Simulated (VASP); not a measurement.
# LiZn (Fd-3m) in VASP: notebook, part 2 of 2

VASP 6.6.1. Earlier steps stand in the parts before.

**4. Single point, PBEsol**

This run uses another cell than the first one, of 13.78 Å³/atom, 1.037 times its volume.

Input file INCAR:

```
SYSTEM = LiZn
ALGO = Fast
EDIFF = 1E-6
ENCUT = 520
GGA = PS
ISIF = 2
ISMEAR = 0
LASPH = .True.
LCHARG = .False.
LREAL = .False.
LWAVE = .False.
NBANDS = 23
NELM = 60
PREC = Accurate
SIGMA = 0.05
```

Input file KPOINTS:

```
k-points
0
Gamma
  8 8 8
  0 0 0
```

Input file POSCAR:

```
LiZn
1.0
    0.0000000000      3.0205575126      3.0205575126
    3.0205575126      0.0000000000      3.0205575126
    3.0205575126      3.0205575126      0.0000000000
Li Zn
2 2
Direct
    0.5000000000      0.5000000000      0.5000000000
    0.7500000000      0.7500000000      0.7500000000
    0.0000000000      0.0000000000      0.0000000000
    0.2500000000      0.2500000000      0.2500000000
```

Potentials or basis: VASP PAW PBE potentials, release 64 (Li_sv, Zn).

Launch:

```bash
cat potpaw_PBE.64/Li_sv/POTCAR potpaw_PBE.64/Zn/POTCAR > POTCAR
mpirun -np 1 vasp_std > vasp.out
```

OUTCAR:

```text
SYSTEM = LiZn
   EDIFF = 1E-6
   ENCUT = 520
   GGA = PS
   ISIF = 2
   ISMEAR = 0
   LASPH = .True.
   LREAL = .False.
   NELM = 60
   PREC = Accurate

 ion  position               nearest neighbor table
   1  0.500  0.500  0.500-   4 2.62   4 2.62   4 2.62   4 2.62
   2  0.750  0.750  0.750-   3 2.62   3 2.62   3 2.62   3 2.62
   3  0.000  0.000  0.000-   2 2.62   2 2.62   2 2.62   2 2.62   4 2.62   4 2.62   4 2.62   4 2.62

   4  0.250  0.250  0.250-   3 2.62   3 2.62   3 2.62   1 2.62   3 2.62   1 2.62   1 2.62   1 2.62

  LATTYP: Found a face centered cubic cell.
 ALAT       =     6.0411150252

  Lattice vectors:

 A1 = (   0.0000000000,   3.0205575126,   3.0205575126)
 A2 = (   3.0205575126,   0.0000000000,   3.0205575126)
 A3 = (   3.0205575126,   3.0205575126,   0.0000000000)

Analysis of symmetry for initial positions (statically):
=====================================================================
 Subroutine PRICEL returns:
 Original cell was already a primitive cell.

 Routine SETGRP: Setting up the symmetry group for a
 face centered cubic supercell.

 Subroutine GETGRP returns: Found 48 space group operations
 (whereof 24 operations were pure point group operations)
 out of a pool of 48 trial point group operations.

The static configuration has the point symmetry T_d .
 The point group associated with its full space group is O_h .

Analysis of symmetry for dynamics (positions and initial velocities):
=====================================================================
 Subroutine PRICEL returns:
 Original cell was already a primitive cell.

 Routine SETGRP: Setting up the symmetry group for a
 face centered cubic supercell.

 Subroutine GETGRP returns: Found 48 space group operations
 (whereof 24 operations were pure point group operations)
 out of a pool of 48 trial point group operations.

The dynamic configuration has the point symmetry T_d .
 The point group associated with its full space group is O_h .

 Subroutine INISYM returns: Found 48 space group operations
 (whereof 24 operations are pure point group operations),
 and found     1 'primitive' translations

----------------------------------------------------------------------------------------

                                     Primitive cell

  volume of cell :      55.1177

  direct lattice vectors                    reciprocal lattice vectors
     0.000000000  3.020557513  3.020557513    -0.165532356  0.165532356  0.165532356
     3.020557513  0.000000000  3.020557513     0.165532356 -0.165532356  0.165532356
     3.020557513  3.020557513  0.000000000     0.165532356  0.165532356 -0.165532356

  length of vectors
     4.271713400  4.271713400  4.271713400     0.286710450  0.286710450  0.286710450

  position of ions in fractional coordinates (direct lattice)
     0.500000000  0.500000000  0.500000000
     0.750000000  0.750000000  0.750000000
     0.000000000  0.000000000  0.000000000
     0.250000000  0.250000000  0.250000000

  ion indices of the primitive-cell ions
   primitive index   ion index
                 1           1
                 2           2
                 3           3
                 4           4

----------------------------------------------------------------------------------------

 KPOINTS: k-points

Automatic generation of k-mesh.
 Grid dimensions read from file:
 generate k-points for:    8    8    8

 Generating k-lattice:

  Cartesian coordinates                     Fractional coordinates (reciprocal lattice)
    -0.020691544  0.020691544  0.020691544     0.125000000  0.000000000  0.000000000
     0.020691544 -0.020691544  0.020691544     0.000000000  0.125000000  0.000000000
     0.020691544  0.020691544 -0.020691544     0.000000000  0.000000000  0.125000000

  Length of vectors
     0.035838806  0.035838806  0.035838806

  Shift w.r.t. Gamma in fractional coordinates (k-lattice)
     0.000000000  0.000000000  0.000000000

 Subroutine IBZKPT returns following result:
 ===========================================

 Found     29 irreducible k-points:

 Following reciprocal coordinates:
            Coordinates               Weight
  0.000000  0.000000  0.000000      1.000000
  0.125000  0.000000  0.000000      8.000000
  0.250000  0.000000  0.000000      8.000000
  0.375000  0.000000  0.000000      8.000000
  0.500000  0.000000  0.000000      4.000000
  0.125000  0.125000  0.000000      6.000000
[... 16 lines left out ...]
  0.500000  0.250000  0.125000     48.000000
 -0.375000  0.250000  0.125000     24.000000
 [... further k-points ...]
   k-points           NKPTS =     29   k-points in BZ     NKDIM =     29   number of bands    NBANDS=     23
   number of dos      NEDOS =    301   number of ions     NIONS =      4
   total plane-waves  NPLWV =  32768
   dimension x,y,z NGX =    32 NGY =   32 NGZ =   32
   dimension x,y,z NGXF=    64 NGYF=   64 NGZF=   64
   ions per type =               2   2
   NGX,Y,Z   is equivalent  to a cutoff of  12.45, 12.45, 12.45 a.u.
   NGXF,Y,Z  is equivalent  to a cutoff of  24.91, 24.91, 24.91 a.u.
 SYSTEM =  LiZn
   PREC   = accura    normal or accurate (medium, high low for compatibility)
   ISTART =      0    job   : 0-new  1-cont  2-samecut
   ICHARG =      2    charge: 1-file 2-atom 10-const
   ISPIN  =      1    spin polarized calculation?
   LNONCOLLINEAR =      F non collinear calculations
   LSORBIT =      F    spin-orbit coupling
   LASPH  =      T    aspherical Exc in radial PAW
   ENCUT  =  520.0 eV  38.22 Ry    6.18 a.u.   7.94  7.94  7.94*2*pi/ulx,y,z
   NELM   =     60;   NELMIN=  2; NELMDL= -5     # of ELM steps
   EDIFF  = 0.1E-05   stopping-criterion for ELM
   LREAL  =      F    real-space projection
   EDIFFG = 0.1E-04   stopping-criterion for IOM
   NSW    =      0    number of steps for IOM
   IBRION =     -1    ionic relax: 0-MD 1-quasi-New 2-CG
   NFREE  =      0    steps in history (QN), initial steepest desc. (CG)
   ISIF   =      2    stress and relaxation
   ISYM   =      2    0-nonsym 1-usesym 2-fastsym
   POTIM  = 0.5000    time-step for ionic-motion
   TEBEG  =    0.0;   TEEND  =   0.0 temperature during run
   PSTRESS=    0.0 pullay stress
   NELECT =      30.0000    total number of electrons
   NUPDOWN=      -1.0000    fix difference up-down
   EMIN   =  10.00;   EMAX   =-10.00  energy-range for DOS
   EFERMI =   0.00;   METHOD = LEGACY
   ISMEAR =     0;   SIGMA  =   0.05  broadening in eV -4-tet -1-fermi 0-gaus
   EFERMI_NEDOS =   21; number of points for ismear=-14 and -15
   IALGO  =     68    algorithm
   IMIX   =      4    mixing-type and parameters
     AMIX     =   0.40;   BMIX     =  1.00
     AMIX_MAG =   1.60;   BMIX_MAG =  1.00
  volume/ion in A,a.u.               =      13.78        92.99
  Fermi-wavevector in a.u.,A,eV,Ry     =   1.336651  2.525905 24.308670  1.786637
  Thomas-Fermi vector in A             =   2.465261
   LORBIT       =      0    0 simple, 1 ext, 2 COOP (PROOUT), +10 PAW based schemes
   GGA     = PS    functional components
   LHFCALC =     F    Hartree Fock is set to
   AEXX    =    0.0000 exact exchange contribution
   IVDW    =     0    specifies the selected vdW correction
   LEPSILON=     F    determine dielectric tensor
   LRPA    =     F    only Hartree local field effects (RPA)
 non-spin polarized calculation
 RMM-DIIS sequential band-by-band and
 Gauss-broadening in eV      SIGMA  =   0.05
  energy-cutoff  :      520.00
  volume of cell :       55.12
 maximum number of plane-waves:      1524
   NGX = 15   NGY = 15   NGZ = 15

 number of electron      30.0000016 magnetization

 Free energy of the ion-electron system (eV)
  ---------------------------------------------------
  ext. energy  EPLUGINS =         0.00000000
  ---------------------------------------------------
  free energy    TOTEN  =        -7.91896340 eV

  energy without entropy =       -7.91866134  energy(sigma->0) =       -7.91881237

 E-fermi :   2.2198     XC(G=0): -10.1965

 val. band max:        2.1580689486   @ k =   0.5000   0.2500   0.0000
 cond. band min:       2.3778047927   @ k =  -0.3750   0.2500   0.1250
 fundamental gap:      0.2197358440
 Fermi energy:         2.2198172070

 k-point     1 :       0.0000    0.0000    0.0000
  band No.  band energies     occupation
      1     -42.8914      2.00000
      2     -42.8211      2.00000
      3      -5.6258      2.00000
      4      -5.0961      2.00000
      5      -5.0961      2.00000
      6      -5.0961      2.00000
[... 613 lines left out ...]
     22      11.4457      0.00000
     23      13.9421      0.00000

 [... further k-points ...]
[... 5 lines left out ...]
  --------------------------------------------------------------------------------------
  -------------------------------------------------------------------------------------
  Total        0.0348611      0.0348611      0.0348611     -0.0000000     -0.0000000     -0.0000000
  in kB        1.0133509      1.0133509      1.0133509     -0.0000000     -0.0000000     -0.0000000
  external PRESSURE =       1.0133509 kB  Pullay stress =       0.0000000 kB

 VOLUME and BASIS-vectors are now :
 -----------------------------------------------------------------------------
  energy-cutoff  :      520.00
  volume of cell :       55.12
      direct lattice vectors                 reciprocal lattice vectors
     0.000000000  3.020557513  3.020557513    -0.165532356  0.165532356  0.165532356
     3.020557513  0.000000000  3.020557513     0.165532356 -0.165532356  0.165532356
     3.020557513  3.020557513  0.000000000     0.165532356  0.165532356 -0.165532356

 POSITION                                       TOTAL-FORCE (eV/Angst)
 -----------------------------------------------------------------------------------
      3.02056      3.02056      3.02056         0.000000      0.000000      0.000000
      4.53084      4.53084      4.53084        -0.000000     -0.000000      0.000000
      0.00000      0.00000      0.00000         0.000000      0.000000      0.000000
      1.51028      1.51028      1.51028        -0.000000     -0.000000     -0.000000
 -----------------------------------------------------------------------------------
    total drift:                               -0.000000     -0.000000      0.000000

  FREE ENERGIE OF THE ION-ELECTRON SYSTEM (eV)
  ---------------------------------------------------
  free  energy   TOTEN  =        -7.9189634039 eV

  energy  without entropy=       -7.9186613355  energy(sigma->0) =       -7.91881237
```

stdout:

```text
POSCAR found type information on POSCAR LiZn
 POSCAR found :  2 types and       4 ions
 scaLAPACK will be used
 -----------------------------------------------------------------------------
|                                                                             |
|                                                                             |
|     You enforced a specific xc type in the INCAR file but a different       |
|     I HOPE YOU KNOW WHAT YOU ARE DOING!                                     |
|                                                                             |
 -----------------------------------------------------------------------------

 LDA part: xc-table for (Slater+PW92), standard interpolation
 POSCAR, INCAR and KPOINTS ok, starting setup
 FFT: planning ... GRIDC
 FFT: planning ... GRID_SOFT
 FFT: planning ... GRID
 WAVECAR not read
 entering main loop
WARNING in EDDRMM: call to ZHEGV failed, returncode =   6  3      6
```

Run time: 37 s. Hardware: 1 thread of Intel Xeon Platinum 8375C at 2.90GHz (Ice Lake), shared host; peak memory 0.18 GiB.

Results:

| Item | Value |
| --- | --- |
| Free energy | -7.9190 eV |
| Band gap on the k mesh | none (metal or under the smearing width) |

Caveat: the cutoff is under 1.25 times the usual one of these potentials, so pressure, stress and relaxed cells hold a basis-set (Pulay) error; the PAW data sets were made with another functional, which shifts forces and pressure a little.

**5. Single point, PBEsol**

This run uses another cell than the first one, of 13.84 Å³/atom, 1.042 times its volume.

Input file INCAR:

```
SYSTEM = LiZn
PREC = Accurate
ENCUT = 520
EDIFF = 1E-7
ISMEAR = 0
SIGMA = 0.05
LREAL = .FALSE.
LASPH = .TRUE.
NELM = 80
ALGO = Normal
ISIF = 2
LWAVE = .FALSE.
LCHARG = .TRUE.
GGA = PS
LELF = .TRUE.
LVHAR = .TRUE.
NBANDS = 23
```

Input file KPOINTS:

```
Automatic mesh
0
G
  8 8 8
  0 0 0
```

Input file POSCAR:

```
LiZn
1.0
    0.0000000000      3.0250984475      3.0250984475
    3.0250984475      0.0000000000      3.0250984475
    3.0250984475      3.0250984475      0.0000000000
Li Zn
2 2
Direct
    0.5000000000      0.5000000000      0.5000000000
    0.7500000000      0.7500000000      0.7500000000
    0.0000000000      0.0000000000      0.0000000000
    0.2500000000      0.2500000000      0.2500000000
```

Potentials or basis: VASP PAW PBE potentials, release 64 (Li_sv, Zn).

Launch:

```bash
cat potpaw_PBE.64/Li_sv/POTCAR potpaw_PBE.64/Zn/POTCAR > POTCAR
mpirun -np 1 vasp_std > vasp.out
```

OUTCAR:

```text
SYSTEM = LiZn
   PREC = Accurate
   ENCUT = 520
   EDIFF = 1E-7
   ISMEAR = 0
   LREAL = .FALSE.
   LASPH = .TRUE.
   NELM = 80
   ISIF = 2
   GGA = PS

 ion  position               nearest neighbor table
   1  0.500  0.500  0.500-   4 2.62   4 2.62   4 2.62   4 2.62
   2  0.750  0.750  0.750-   3 2.62   3 2.62   3 2.62   3 2.62
   3  0.000  0.000  0.000-   2 2.62   2 2.62   2 2.62   2 2.62   4 2.62   4 2.62   4 2.62   4 2.62

   4  0.250  0.250  0.250-   3 2.62   3 2.62   3 2.62   1 2.62   3 2.62   1 2.62   1 2.62   1 2.62

  LATTYP: Found a face centered cubic cell.
 ALAT       =     6.0501968950

  Lattice vectors:

 A1 = (   0.0000000000,   3.0250984475,   3.0250984475)
 A2 = (   3.0250984475,   0.0000000000,   3.0250984475)
 A3 = (   3.0250984475,   3.0250984475,   0.0000000000)

Analysis of symmetry for initial positions (statically):
=====================================================================
 Subroutine PRICEL returns:
 Original cell was already a primitive cell.

 Routine SETGRP: Setting up the symmetry group for a
 face centered cubic supercell.

 Subroutine GETGRP returns: Found 48 space group operations
 (whereof 24 operations were pure point group operations)
 out of a pool of 48 trial point group operations.
[... 166 lines left out ...]
  free energy    TOTEN  =        -7.91957618 eV

  energy without entropy =       -7.91927402  energy(sigma->0) =       -7.91942510

 E-fermi :   2.2005     XC(G=0): -10.1770

 val. band max:        2.1387557313   @ k =   0.5000   0.2500   0.0000
 cond. band min:       2.3562769605   @ k =  -0.3750   0.2500   0.1250
 fundamental gap:      0.2175212292
 Fermi energy:         2.2005090415

 k-point     1 :       0.0000    0.0000    0.0000
  band No.  band energies     occupation
      1     -42.9197      2.00000
      2     -42.8505      2.00000
      3      -5.6290      2.00000
      4      -5.1117      2.00000
      5      -5.1117      2.00000
      6      -5.1117      2.00000
[... 613 lines left out ...]
     22      11.3934      0.00000
     23      13.8815      0.00000

 [... further k-points ...]
[... 5 lines left out ...]
  --------------------------------------------------------------------------------------
  -------------------------------------------------------------------------------------
  Total        0.0424246      0.0424246      0.0424246      0.0000000     -0.0000000     -0.0000000
  in kB        1.2276659      1.2276659      1.2276659      0.0000000     -0.0000000     -0.0000000
  external PRESSURE =       1.2276659 kB  Pullay stress =       0.0000000 kB

 VOLUME and BASIS-vectors are now :
 -----------------------------------------------------------------------------
  energy-cutoff  :      520.00
  volume of cell :       55.37
      direct lattice vectors                 reciprocal lattice vectors
     0.000000000  3.025098448  3.025098448    -0.165283877  0.165283877  0.165283877
     3.025098448  0.000000000  3.025098448     0.165283877 -0.165283877  0.165283877
     3.025098448  3.025098448  0.000000000     0.165283877  0.165283877 -0.165283877

 POSITION                                       TOTAL-FORCE (eV/Angst)
 -----------------------------------------------------------------------------------
      3.02510      3.02510      3.02510         0.000000      0.000000      0.000000
      4.53765      4.53765      4.53765        -0.000000     -0.000000     -0.000000
      0.00000      0.00000      0.00000         0.000000      0.000000     -0.000000
      1.51255      1.51255      1.51255         0.000000     -0.000000      0.000000
 -----------------------------------------------------------------------------------
    total drift:                               -0.000000      0.000000      0.000000

  FREE ENERGIE OF THE ION-ELECTRON SYSTEM (eV)
  ---------------------------------------------------
  free  energy   TOTEN  =        -7.9195761775 eV

  energy  without entropy=       -7.9192740233  energy(sigma->0) =       -7.91942510
```

stdout:

```text
POSCAR found type information on POSCAR LiZn
 POSCAR found :  2 types and       4 ions
 scaLAPACK will be used
 -----------------------------------------------------------------------------
|                                                                             |
|                                                                             |
|     You enforced a specific xc type in the INCAR file but a different       |
|     I HOPE YOU KNOW WHAT YOU ARE DOING!                                     |
|                                                                             |
 -----------------------------------------------------------------------------

 LDA part: xc-table for (Slater+PW92), standard interpolation
 POSCAR, INCAR and KPOINTS ok, starting setup
 FFT: planning ... GRIDC
 FFT: planning ... GRID_SOFT
 FFT: planning ... GRID
 WAVECAR not read
 entering main loop
```

Run time: 24 s. Hardware: 1 thread of Intel Xeon Platinum 8375C at 2.90GHz (Ice Lake), shared host; peak memory 0.18 GiB.

What came out:

```
Free energy            : -7.9196 eV
Band gap on the k mesh : none (metal or under the smearing width)
```

Caveat: the cutoff is under 1.25 times the usual one of these potentials, so pressure, stress and relaxed cells hold a basis-set (Pulay) error; the PAW data sets were made with another functional, which shifts forces and pressure a little.

**6. The runs side by side**

```tsv
cell	gap on the mesh (eV)
Fd-3m, 13.29 Å³/atom	none
Fd-3m, 13.56 Å³/atom	none
Fd-3m, 13.78 Å³/atom	none
Fd-3m, 13.84 Å³/atom	none
```

Alike in all rows: task single point; level PBEsol; potentials or basis VASP PAW PBE potentials, release 64 (Li_sv, Zn); no spin polarisation; k mesh 8 × 8 × 8; cutoff (eV) 520; smearing gaussian 0.05 eV.

Every run on the cell as given and a fine mesh finds a metal.

Caveats: the cutoff is under 1.25 times the usual one of these potentials, so pressure, stress and relaxed cells hold a basis-set (Pulay) error; the PAW data sets were made with another functional, which shifts forces and pressure a little.

Total energies depend on the potentials used, so only differences within one code and one set of settings carry meaning.
